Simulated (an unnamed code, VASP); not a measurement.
## Cross-check of SrAl2S4 (SrAl2S4 (Cccm)) between VASP and the unnamed code

Aim: how closely do two programs agree when they are given the same cell, functional and k mesh? The structure shown is the end of the unnamed-code relaxation below.

Main program and level: unnamed code; plane waves, with VASP 6.6.1 beside it; single point at PBEsol.

## (1) The structure

It takes space group Cccm (No. 66, orthorhombic). The conventional cell has a = 5.917 Å, b = 10.367 Å, c = 10.415 Å, α = 90.00°, β = 90.00°, γ = 90.00°. Sr has 8 S at 3.07 to 3.11 Å nearest. Nearest to Al lie 4 S at 2.25 to 2.29 Å. Nearest to S lie 2 Al at 2.25 to 2.29 Å and 2 Sr at 3.07 Å. Nearest to S lie 2 Al at 2.27 Å and 2 Sr at 3.11 Å. Farther neighbours and most contacts between anions are not listed.

As a file:

```cif
data_structure
_symmetry_space_group_name_H-M 'Cccm'
_symmetry_Int_Tables_number 66
_cell_length_a 5.9171
_cell_length_b 10.3668
_cell_length_c 10.4148
_cell_angle_alpha 90.000
_cell_angle_beta 90.000
_cell_angle_gamma 90.000
_cell_volume 638.86
loop_
_atom_site_label
_atom_site_type_symbol
_atom_site_symmetry_multiplicity
_atom_site_Wyckoff_symbol
_atom_site_fract_x
_atom_site_fract_y
_atom_site_fract_z
_atom_site_occupancy
Sr1 Sr 4 b 0.50000 0.00000 0.75000 1
Al1 Al 8 l 0.00120 0.23842 0.50000 1
S1 S 8 l 0.76743 0.41470 0.50000 1
S2 S 8 k 0.75000 0.25000 0.83486 1
```

## (2) the unnamed code: relaxation, PBEsol

The unnamed code runs on its default PAW (the set named soft_2) files.

This run makes the geometry at which the two programs are then compared.

The input, input.yaml:

```yaml
crystal:
  lattice:
    - [2.9654553, -5.2730813, 0.0]
    - [2.9654553, 5.2730813, 0.0]
    - [0.0, 0.0, 10.5868892]
  atoms:
    - { symbol: Sr, position: [0.5, 0.5, 0.25] }
    - { symbol: Sr, position: [0.5, 0.5, 0.75] }
    - { symbol: Al, position: [0.76168998, 0.24042038, 0.0] }
    - { symbol: Al, position: [0.23831002, 0.75957962, 0.0] }
    - { symbol: Al, position: [0.75957962, 0.23831002, 0.5] }
    - { symbol: Al, position: [0.24042038, 0.76168998, 0.5] }
    - { symbol: S, position: [0.35508661, 0.17671087, 0.0] }
    - { symbol: S, position: [0.64491339, 0.82328913, 0.0] }
    - { symbol: S, position: [0.82328913, 0.64491339, 0.5] }
    - { symbol: S, position: [0.17671087, 0.35508661, 0.5] }
    - { symbol: S, position: [0.5, 0.0, 0.33887096] }
    - { symbol: S, position: [0.0, 0.5, 0.16112904] }
    - { symbol: S, position: [0.5, 0.0, 0.66112904] }
    - { symbol: S, position: [0.0, 0.5, 0.83887096] }
basis:
  ecutwfc: 420
  xc_grid: 2
hamiltonian:
  xc: pbesol
kpoints:
  mp_grid: { grid: [6, 6, 3] }
scf:
  occupations: { method: fixed }
  max_iter: 100
relax:
  f_tol: 0.005
  max_steps: 60
  cell: {}
output:
  forces: true
  stress: true
checkpoint:
  write: "../cell.run"
  compress: false
  write_wavefunctions: false
  write_every: 100000
```

Started as:

```
> dft run input.yaml --threads 4 --pin off --max-ram 7536MiB --backend cpu --events-out ev --progress --plain --runs-dir out
```

Numbers of over 12 decimals in the logs are rounded to 6 here.

What it wrote:

```text
Engine: dft, aarch64-unknown-linux-gnu
Pseudopotentials: kind: paw
Pseudopotential: Sr, paw, valence charge 10, recommended cutoff 420 eV (normal), Sr.paw
Pseudopotential: Al, paw, valence charge 3, recommended cutoff 420 eV (normal), Al.paw
Pseudopotential: S, paw, valence charge 6, recommended cutoff 420 eV (normal), S.paw
Functional definition: PBEsol
  exchange = pbesol_x
  correlation = pbesol_c
Crystal: 14 atoms, lattice volume = 331.096 Å³
Basis set: ecut = 420 eV, 6467 PW (Γ), exchange–correlation on 90×90×144 points (8 copies of the dense FFT grid, shifted against one another)
Bands: 54, of which v1, the nominal top of the filled ones, is band 40 counted from 1 (39 counted from 0)
Symmetry: 8 space group operations
Space group: Cccm (ITA 66), of the structure as read, at distance tolerance 6.9e-5 Å
k-points: 26 of 108
Non-local potential: Sr, projectors of the file, l = 0: 3, l = 1: 2, l = 2: 2
Non-local potential: Al, projectors of the file, l = 0: 2, l = 1: 2, l = 2: 1
Non-local potential: S, projectors of the file, l = 0: 2, l = 1: 2, l = 2: 2
PAW form: soft (Blöchl's): semilocal exchange-correlation on the pseudo side does not see the compensation charge
PAW frozen core: Sr, regenerated for the run's functional, and the local potential with it (the file was generated under x = pbe(κ = 0.804, μ = 0.219515), c = pbe(β = 0.066725))
PAW frozen core: Al, regenerated for the run's functional, and the local potential with it (the file was generated under x = pbe(κ = 0.804, μ = 0.219515), c = pbe(β = 0.066725))
PAW frozen core: S, regenerated for the run's functional, and the local potential with it (the file was generated under x = pbe(κ = 0.804, μ = 0.219515), c = pbe(β = 0.066725))
PAW one-centre angular grid: Sr, 110 points (default); XC on 64 Gauss nodes
PAW one-centre angular grid: Al, 110 points (default); XC on 64 Gauss nodes
PAW one-centre angular grid: S, 110 points (default); XC on 64 Gauss nodes
Initial density: superposition of atomic densities (neutral atoms: chi_scale 0, normalization atom), corrected by the library's trained network
Initial wavefunctions: pseudopotential atomic-orbital guess
Functional: x = pbesol(κ = 0.804, μ = 0.123457), c = pbesol(β = 0.046)
SCF iter   1: F=—  HF=-16182.389324 eV  |F-HF|=—  |Δ(HF+E_count)|=         —  Δρ=3.59e-3  dr2=7.02e-2  ethr=1.77e-3  ⟨swp⟩=6.4  Hψ=5954  notcnv=0  defer=290
preconditioner: auto → Resta (q_TF=auto, 2.153 Å⁻¹)  ε∞=3.4  [insulator: Δε(μ)=3.777 eV  Ē_g=11.475 eV  n_scr=46 (ndim 8)  ℏωp=17.8 eV  f_vac=0.039  ε∞_Penn≈3.4]
SCF iter   2: F=—  HF=-16182.373459 eV  |F-HF|=—  |Δ(HF+E_count)|=   1.59e-2  Δρ=1.42e-3  dr2=9.89e-3  ethr=8.77e-5  ⟨swp⟩=3.0  Hψ=2305  notcnv=0  defer=312
SCF iter   3: F=—  HF=-16182.372614 eV  |F-HF|=—  |Δ(HF+E_count)|=   8.44e-4  Δρ=3.91e-4  dr2=4.77e-4  ethr=1.24e-5  ⟨swp⟩=4.0  Hψ=2031  notcnv=0  defer=182
automatic band count: iteration 3 solves 49 bands in place of 54: the levels show a gap, and the empty bands left out lie too high to hold charge; the band table lists the bands solved (type scf.n_extra_bands for more)
SCF iter   4: F=—  HF=-16182.372757 eV  |F-HF|=—  |Δ(HF+E_count)|=   1.42e-4  Δρ=4.56e-5  dr2=6.49e-6  ethr=5.96e-7  ⟨swp⟩=2.7  Hψ=2159  notcnv=0  defer=182
SCF iter   5: F=—  HF=-16182.372889 eV  |F-HF|=—  |Δ(HF+E_count)|=   1.32e-4  Δρ=9.96e-6  dr2=4.68e-7  ethr=8.12e-9  ⟨swp⟩=2.0  Hψ=2132  notcnv=0  defer=180
SCF iter   6: F=-16182.372890 eV  HF=-16182.372890 eV  |F-HF|=1.54e-7  |Δ(HF+E_count)|=   9.15e-7  Δρ=2.80e-6  dr2=6.07e-8  ethr=1.25e-10  ⟨swp⟩=5.0  Hψ=5276  notcnv=0
SCF 1 converged in 6 iterations: F = -16182.372890 eV  dr2 = 6.07e-8
  greatest PAW one-centre occupation: 0.986 electrons in one spin orbital (limit 2), on the Sr atom at site 1 (counted from 0), in its partial waves of l = 0
relax step   1: F+E_penalty+E_count = -16182.37289030 eV  Δ(F+E_penalty+E_count) = +0.000e0 eV  max|allowed force component| = 2.599e-1 eV/Å  Δτ_max = 0.0000 Å  P = -0.548 GPa  Ω = 331.096 Å³  (6 SCF iters, dr2 threshold 1.00e-7 eV, accepted)
[...]
relax step   4: F+E_penalty+E_count = -16182.44346770 eV  Δ(F+E_penalty+E_count) = -3.180e-4 eV  max|allowed force component| = 1.375e-2 eV/Å  Δτ_max = 0.0022 Å  P = +0.031 GPa  Ω = 319.385 Å³  energy of the carried Pulay correction = +9.095e-4 eV  (5 SCF iters, dr2 threshold 3.58e-8 eV, accepted)
[...]
relax step   5: F+E_penalty+E_count = -16182.44357026 eV  Δ(F+E_penalty+E_count) = -1.026e-4 eV  max|allowed force component| = 8.877e-3 eV/Å  Δτ_max = 0.0018 Å  P = -0.003 GPa  Ω = 319.417 Å³  energy of the carried Pulay correction = +9.070e-4 eV  (4 SCF iters, dr2 threshold 1.18e-8 eV, accepted)
[...]
relax step   6: F+E_penalty+E_count = -16182.44359928 eV  Δ(F+E_penalty+E_count) = -2.902e-5 eV  max|allowed force component| = 1.685e-3 eV/Å  Δτ_max = 0.0019 Å  P = +0.005 GPa  Ω = 319.428 Å³  energy of the carried Pulay correction = +9.061e-4 eV  (4 SCF iters, dr2 threshold 4.92e-9 eV, accepted)
[...]
relax step   7: F+E_penalty+E_count = -16182.44287787 eV  Δ(F+E_penalty+E_count) = +7.214e-4 eV  max|allowed force component| = 1.728e-3 eV/Å  Δτ_max = 0.0000 Å  P = +0.001 GPa  Ω = 319.428 Å³  stress off target by 4.23e-3 GPa  SCF on the basis re-selected at this cell (its energy is not comparable with the rows above)  (5 SCF iters)
basis re-selected at this cell: Δ(F+E_penalty+E_count) = +7.214e-4 eV, ΔP = -0.004 GPa vs the last step (what re-selecting the basis moved, of the pressure what is left beyond the Pulay correction that the steps carried, after the strain that the cell walked since its last selection, with what the two solves' SCF thresholds leave and, on support functions, any second-order correction that the steps lacked; it is no measure of the basis error at this ecutwfc). The dense FFT grid was sized anew with the basis: this SCF ran on 40×40×72 points, the steps before it on 45×45×72, so part of this shift can come from that change (see relax.cell in the input reference). [rest of the remark cut]
SCF converged after 5 iterations
Free energy (F): -16182.442878 eV
Harris-Foulkes:  -16182.442878 eV  (|F-HF|=3.09e-11)
Internal energy: -16182.442878 eV  (E = F + TS)
E sigma→0 (E₀):  -16182.442878 eV
Fermi energy:    4.434250 eV
--- Per-component energies (eV) ---
  E_band       = -245.945391
  E_kinetic    = 1445.857741
  E_local      = -2569.030819  (includes V_loc(G=0)·N_el)
  E_nonlocal   = 675.667127
  E_hartree    = 742.718887
  E_xc         = -1275.422524
  E_vxc        = -1145.816829  (∫ρ·V_xc dr)
  E_paw        = -11781.869175  (= ΣΔE_a)
  E_vpaw       = -138.060232  (= ΣTr[D̂ρ^β])
  E_aug_tail   = 0.000000  (compensation charges beyond the density's cutoff)
  E_ewald      = -3421.204960
  E_core_change = 0.840845  (= ΣΔE_core)
  E_smearing   = -0.000000  (= −TS)
  E_closure    = -0.000000  (closes the sum)
  Σ components = -16182.442878   (vs F -16182.442878, Δ=0.00e0)
--- Forces (eV/Å), atoms counted from 1 ---
  atom   1  Sr     0.00000000     0.00000000     0.00000000
  atom   2  Sr     0.00000000     0.00000000    -0.00000000
  atom   3  Al    -0.00041307     0.00115947     0.00000000
  atom   4  Al     0.00041307    -0.00115947     0.00000000
  atom   5  Al     0.00041307     0.00115947     0.00000000
  atom   6  Al    -0.00041307    -0.00115947     0.00000000
  atom   7  S      0.00103940     0.00059714     0.00000000
  atom   8  S     -0.00103940    -0.00059714     0.00000000
  atom   9  S     -0.00103940     0.00059714     0.00000000
  atom  10  S      0.00103940    -0.00059714     0.00000000
  atom  11  S      0.00000000     0.00000000    -0.00172806
  atom  12  S      0.00000000     0.00000000     0.00172806
  atom  13  S      0.00000000     0.00000000     0.00172806
  atom  14  S      0.00000000     0.00000000    -0.00172806
  max |Σ_I F_I| component: 8.13e-20 eV/Å
--- Stress (GPa, compression-positive) ---
       -0.000356       0.000000       0.000000
        0.000000      -0.000785       0.000000
        0.000000       0.000000       0.004229
  P = ⅓ Tr σ = 0.0010 GPa (0.010 kbar)
--- Relaxed structure (6 steps of the walk, 6 accepted, 1 SCFs on fresh bases) ---
  F+E_penalty+E_count = -16182.44287787 eV   max|allowed force component| = 1.728e-3 eV/Å   (the final SCF, on the basis selected at the relaxed cell)
  cell:  # Å, volume = 319.4281 Å³
    - [2.958543, -5.183408, 0.0]
    - [2.958543, 5.183408, 0.0]
    - [0.0, 0.0, 10.414775]
  atoms:
    - { symbol: Sr, position: [0.5, 0.5, 0.25] }
    - { symbol: Sr, position: [0.5, 0.5, 0.750000] }
    - { symbol: Al, position: [0.762781, 0.239627, 0] }
    - { symbol: Al, position: [0.237219, 0.760373, 0] }
    - { symbol: Al, position: [0.760373, 0.237219, 0.5] }
    - { symbol: Al, position: [0.239627, 0.762781, 0.5] }
    - { symbol: S, position: [0.352728, 0.182134, 0] }
    - { symbol: S, position: [0.647272, 0.817866, 0] }
    - { symbol: S, position: [0.817866, 0.647272, 0.5] }
    - { symbol: S, position: [0.182134, 0.352728, 0.5] }
    - { symbol: S, position: [0.5, 0.0, 0.334862] }
    - { symbol: S, position: [0.0, 0.5, 0.165138] }
    - { symbol: S, position: [0.5, 0.0, 0.665138] }
    - { symbol: S, position: [0.0, 0.5, 0.834862] }
```

Run time: 39 s. Hardware: 4 threads of Arm Neoverse V2, shared host; peak memory 0.96 GiB.

The column dr2 measures how far the density is from self-consistency, as an energy; F and HF (Harris–Foulkes) agree once it is small.

(Part 1 of 2 ends here.)

[Lines on the potential files, build, host, timing and source positions are cut from VASP's logs without a mark.]

[Logs are printed without paths, hosts, clocks, repeated set-up lines and the standing remarks that a program may print on its own settings, such as how far it seeks lower states.]

[Hosts, paths, dates, database ids (printed as entryN), source tags and the programs' standing remarks are cut or masked in the printed files.]
